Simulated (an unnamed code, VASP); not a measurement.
# YSb in two plane-wave programs, part 2 of 2

One calculation is typed for both programs; each brings its own data sets and cutoff. How far apart do they land? The cell is taken from a series of VASP runs on this material, whose earlier steps may have relaxed, scaled or displaced it; both programs get it as it stands.

VASP 6.6.1 and the unnamed code.

So far: Set-up; the unnamed code: band structure, HSE06, spin-orbit coupling.

## Step 3: VASP: band structure, HSE06, spin-orbit coupling

Level of this step: HSE06, spin-orbit coupling; plane waves and PAW (Sb, Y_sv) (VASP).

The same cell, functional, mesh and smearing now go to VASP, with its own data sets and cutoff.

Lines of VASP's logs that name or quote its potential files are left out.

The run reads the wave functions of an earlier VASP run, which isn't shown here.

Contents of INCAR:

```
SYSTEM = YSb
PREC = Accurate
ENCUT = 350
EDIFF = 1E-06
NELM = 100
ISMEAR = 0
SIGMA = 0.03
LREAL = .FALSE.
ALGO = Normal
LHFCALC = .TRUE.
AEXX = 0.25
GGA = PE
HFSCREEN = 0.2
LASPH = .TRUE.
LNONCOLLINEAR = .TRUE.
MAGMOM = 0 0 0 0 0 0
NBANDS = 28
GGA_COMPAT = .FALSE.
LSORBIT = .TRUE.
LMAXMIX = 4
PRECFOCK = Fast
LORBIT = 11
LWAVE = .FALSE.
LCHARG = .FALSE.
KPAR = 4
```

Contents of POSCAR:

```
YSb
1.0
    0.0000000000      3.0822500000      3.0822500000
    3.0822500000      0.0000000000      3.0822500000
    3.0822500000      3.0822500000      0.0000000000
Sb Y
1 1
Direct
    0.0000000000      0.0000000000      0.0000000000
    0.5000000000      0.5000000000      0.5000000000
```

Contents of KPOINTS:

```
Automatic mesh
0
Gamma
4 4 4
0 0 0
```

Contents of KPOINTS_OPT:

```
Line mode
10
Line-mode
Reciprocal
  0.00000000   0.00000000   0.00000000 GAMMA
  0.50000000   0.00000000   0.50000000 X

  0.50000000   0.00000000   0.50000000 X
  0.50000000   0.25000000   0.75000000 W

  0.50000000   0.25000000   0.75000000 W
  0.37500000   0.37500000   0.75000000 K

  0.37500000   0.37500000   0.75000000 K
  0.00000000   0.00000000   0.00000000 GAMMA

  0.00000000   0.00000000   0.00000000 GAMMA
  0.50000000   0.50000000   0.50000000 L

  0.50000000   0.50000000   0.50000000 L
  0.62500000   0.25000000   0.62500000 U

  0.62500000   0.25000000   0.62500000 U
  0.50000000   0.25000000   0.75000000 W

  0.50000000   0.25000000   0.75000000 W
  0.50000000   0.50000000   0.50000000 L

  0.50000000   0.50000000   0.50000000 L
  0.37500000   0.37500000   0.75000000 K

  0.62500000   0.25000000   0.62500000 U
  0.50000000   0.00000000   0.50000000 X
```

The projector-augmented-wave data sets are Sb and Y_sv (PBE family, release 64).

The run is started by

```console
> mpirun -np 4 vasp_ncl
```

Numbers of over 12 decimals in the logs are rounded to 6 here.

Log:

```text
[banner, memory and clock lines left out]
running    4 mpi-ranks, on    1 nodes
 distrk:  each k-point on    1 cores,    4 groups
 distr:  one band on    1 cores,    1 groups

 POSCAR found type information on POSCAR SbY
 POSCAR found :  2 types and       2 ions
 LDA part: xc-table for (Slater+PW92), standard interpolation
 found WAVECAR, reading the header
 POSCAR, INCAR and KPOINTS ok, starting setup
 FFT: planning ... GRIDC
 FFT: planning ... GRID_SOFT
 FFT: planning ... GRID
 reading WAVECAR
 the WAVECAR file was read successfully
 initial charge from wavefunction
 entering main loop
       N       E                     dE             d eps       ncg     rms          rms(c)
DAV:   1    -0.153206097314E+02   -0.15321E+02   -0.23745E+00   456   0.856E+00    0.208E+01
DAV:   2    -0.153354831333E+02   -0.14873E-01   -0.49302E-02   492   0.164E+00    0.133E+01
DAV:   3    -0.153312551207E+02    0.42280E-02   -0.58283E-03   564   0.496E-01    0.831E+00
DAV:   4    -0.153303638492E+02    0.89127E-03   -0.20013E-03   628   0.232E-01    0.494E+00
DAV:   5    -0.153301815812E+02    0.18227E-03   -0.31823E-04   644   0.874E-02    0.294E+00
DAV:   6    -0.153301451304E+02    0.36451E-04   -0.66691E-05   628   0.461E-02    0.174E+00
DAV:   7    -0.153301534400E+02   -0.83096E-05   -0.20511E-05   560   0.276E-02    0.103E+00
DAV:   8    -0.153301707828E+02   -0.17343E-04   -0.73556E-06   552   0.175E-02    0.608E-01
DAV:   9    -0.153301844150E+02   -0.13632E-04   -0.23524E-06   492   0.104E-02    0.358E-01
DAV:  10    -0.153301940900E+02   -0.96750E-05   -0.81020E-07   368   0.686E-03    0.212E-01
DAV:  11    -0.153301999880E+02   -0.58980E-05   -0.37845E-07   232   0.511E-03    0.125E-01
DAV:  12    -0.153302037519E+02   -0.37639E-05   -0.21259E-07   224   0.414E-03    0.731E-02
DAV:  13    -0.153302061132E+02   -0.23613E-05   -0.10677E-07   224   0.305E-03    0.430E-02
DAV:  14    -0.153302073808E+02   -0.12676E-05   -0.59693E-08   224   0.227E-03    0.253E-02
DAV:  15    -0.153302082113E+02   -0.83057E-06   -0.32214E-08   224   0.163E-03
   1 F= -.15330208E+02 E0= -.15330208E+02  d E =-.264806E-17  mag=    -0.0000    -0.0000    -0.0000
 Start KPOINTS_OPT (optional k-point list driver)
k-point batch [1-8\100]
       N       E                     dE             ncg
DAV:   1    -0.815810409082E+03   -0.19455E+04      448
DAV:   2    -0.142186404222E+04   -0.60605E+03      516
DAV:   3    -0.148493494711E+04   -0.63071E+02      720
DAV:   4    -0.149067824001E+04   -0.57433E+01      620
DAV:   5    -0.149091031812E+04   -0.23208E+00      652
DAV:   6    -0.149091730134E+04   -0.69832E-02      644
DAV:   7    -0.149091742372E+04   -0.12238E-03      632
DAV:   8    -0.149091742632E+04   -0.25983E-05      500
DAV:   9    -0.149091742641E+04   -0.92295E-07      328
[...]
k-point batch [97-100\100]
       N       E                     dE             ncg
DAV:   1     0.128863381607E+04   -0.21389E+04      232
DAV:   2     0.997082835627E+03   -0.29155E+03      272
DAV:   3     0.971000863552E+03   -0.26082E+02      340
DAV:   4     0.969391809795E+03   -0.16091E+01      312
DAV:   5     0.969328076375E+03   -0.63733E-01      304
DAV:   6     0.969327272851E+03   -0.80352E-03      296
DAV:   7     0.969327259227E+03   -0.13624E-04      304
DAV:   8     0.969327258968E+03   -0.25898E-06      248
```

From OUTCAR (step 3):

```text
ion  position               nearest neighbor table
   1  0.000  0.000  0.000-   2 3.08   2 3.08   2 3.08   2 3.08   2 3.08   2 3.08
   2  0.500  0.500  0.500-   1 3.08   1 3.08   1 3.08   1 3.08   1 3.08   1 3.08

  LATTYP: Found a face centered cubic cell.
 ALAT       =     6.1645000000

 Subroutine GETGRP returns: Found 48 space group operations
 (whereof 48 operations were pure point group operations)

The static configuration has the point symmetry O_h .

 Found      8 irreducible k-points:

   k-points           NKPTS =      8   k-points in BZ     NKDIM =     64   number of bands    NBANDS=     28

   dimension x,y,z NGX =    28 NGY =   28 NGZ =   28
   dimension x,y,z NGXF=    56 NGYF=   56 NGZF=   56

   ENCUT  =  350.0 eV  25.72 Ry    5.07 a.u.   6.65  6.65  6.65*2*pi/ulx,y,z

   NELECT =      16.0000    total number of electrons

 k-points in reciprocal lattice and weights: Automatic mesh
   0.00000000  0.00000000  0.00000000       0.016
   0.25000000  0.00000000  0.00000000       0.125
   0.50000000  0.00000000  0.00000000       0.062
   0.25000000  0.25000000  0.00000000       0.094
   0.50000000  0.25000000  0.00000000       0.375
  -0.25000000  0.25000000  0.00000000       0.188
   0.50000000  0.50000000  0.00000000       0.047
  -0.25000000  0.50000000  0.25000000       0.094

  exchange ACFDT corr.  =         0.00000000  see jH, gK, PRB 81, 115126

 average (electrostatic) potential at core
       1 -82.3909       2 -31.5917

 E-fermi :   5.0368

 k-point     1 :       0.0000    0.0000    0.0000
  band No.  band energies     occupation
    ...
      6     -19.2376      1.00000
      7     -19.2376      1.00000
      8     -19.2376      1.00000
      9      -6.0193      1.00000
     10      -6.0193      1.00000
     11       5.2284      0.00000
     12       5.2284      0.00000
     13       6.0197      0.00000
     14       6.0197      0.00000
     15       6.0197      0.00000
    ...

 k-point     2 :       0.2500    0.0000    0.0000
  band No.  band energies     occupation
    ...
     12       2.3575      1.00000
     13       3.6916      1.00000
     14       3.6916      1.00000
     15       3.9602      1.00000
     16       3.9602      1.00000
     17       7.4351      0.00000
     18       7.4351      0.00000
     19       7.5266      0.00000
     20       7.5266      0.00000
     21       7.5311      0.00000
    ...

 k-point     3 :       0.5000    0.0000    0.0000
  band No.  band energies     occupation
    ...
     12       0.1765      1.00000
     13       2.8089      1.00000
     14       2.8089      1.00000
     15       3.0686      1.00000
     16       3.0686      1.00000
     17       8.7744      0.00000
     18       8.7744      0.00000
     19       8.8044      0.00000
     20       8.8044      0.00000
     21       8.8877      0.00000
    ...

  energy-cutoff  :      350.00
  volume of cell :       58.56
      direct lattice vectors                 reciprocal lattice vectors
     0.000000000  3.082250000  3.082250000    -0.162219158  0.162219158  0.162219158
     3.082250000  0.000000000  3.082250000     0.162219158 -0.162219158  0.162219158
     3.082250000  3.082250000  0.000000000     0.162219158  0.162219158 -0.162219158

 POSITION                                       TOTAL-FORCE (eV/Angst)
 -----------------------------------------------------------------------------------
      0.00000      0.00000      0.00000        -0.000000     -0.000000     -0.000000
      3.08225      3.08225      3.08225         0.000000      0.000000      0.000000
 -----------------------------------------------------------------------------------
    total drift:                                0.000000      0.000000      0.000000

  FREE ENERGIE OF THE ION-ELECTRON SYSTEM (eV)
  ---------------------------------------------------
  free  energy   TOTEN  =       -15.3302082113 eV

  energy  without entropy=      -15.3302082113  energy(sigma->0) =      -15.33020821

 Spin-Orbit-Coupling matrix elements
 Ion:    1  E_soc:     -0.1123524
 Ion:    2  E_soc:     -0.0959304

 total charge
# of ion       s       p       d       f       tot
--------------------------------------------------
    1        1.130   1.692   0.012   0.000   2.834
    2        2.156   6.318   0.867   0.030   9.371
--------------------------------------------------
tot          3.286   8.010   0.879   0.030  12.205

 magnetization (x)
# of ion       s       p       d       f       tot
--------------------------------------------------
    1        0.000  -0.000   0.000   0.000  -0.000
    2       -0.000  -0.000   0.000  -0.000  -0.000
--------------------------------------------------
tot         -0.000  -0.000   0.000  -0.000  -0.000

 magnetization (y)
# of ion       s       p       d       f       tot
--------------------------------------------------
    1       -0.000   0.000   0.000   0.000   0.000
    2        0.000   0.000  -0.000   0.000   0.000
--------------------------------------------------
tot         -0.000   0.000  -0.000   0.000   0.000

 magnetization (z)
# of ion       s       p       d       f       tot
--------------------------------------------------
    1        0.000   0.000   0.000   0.000   0.000
    2       -0.000   0.000  -0.000  -0.000   0.000
--------------------------------------------------
tot         -0.000   0.000  -0.000  -0.000   0.000

[... 3 further parts left out ...]
```

## Step 4: Differences

Known differences besides the potentials themselves: spin-orbit coupling enters by fully relativistic files in the unnamed code and inside the spheres in VASP; exact exchange at q = 0 is treated differently, which shows on coarse meshes; VASP keeps PBE cores, the unnamed code makes them for the functional; the data sets hold 26 valence electrons in the unnamed code (fully relativistic PAW (standard-fr) files) and 16 in VASP; the cutoff is 420 eV in the unnamed code and 350 eV in VASP; VASP takes a coarser grid for exact exchange (PRECFOCK = Fast). Total energies have different zeros and are not compared.

Levels from 3 eV below to 2 eV above the Fermi level differ by 35 meV r.m.s. and 70 meV at most; each VASP level is matched to the nearest of the unnamed code, which flatters the figure a little.

## Step 5: Outcome

```yaml
r_m_s_difference_of_levels_near_the_fermi_level_band_structure_hse06_spin_orbit_coupling: 35 meV
```

**Reading.** The r.m.s. difference of levels near the Fermi level is 35 meV (band structure, HSE06, spin-orbit coupling), within the 80 meV picked in this series as the mark of a large difference. Such differences can come from data sets, numerical settings and the points named under the comparisons, not from the functional's error against experiment.

[Lines on the potential files, build, host, timing and source positions are cut from VASP's logs without a mark.]

[Logs are printed without paths, hosts, clocks, repeated set-up lines and the standing remarks that a program may print on its own settings, such as how far it seeks lower states.]

[Hosts, paths, dates, database ids (printed as entryN), source tags and the programs' standing remarks are cut or masked in the printed files.]
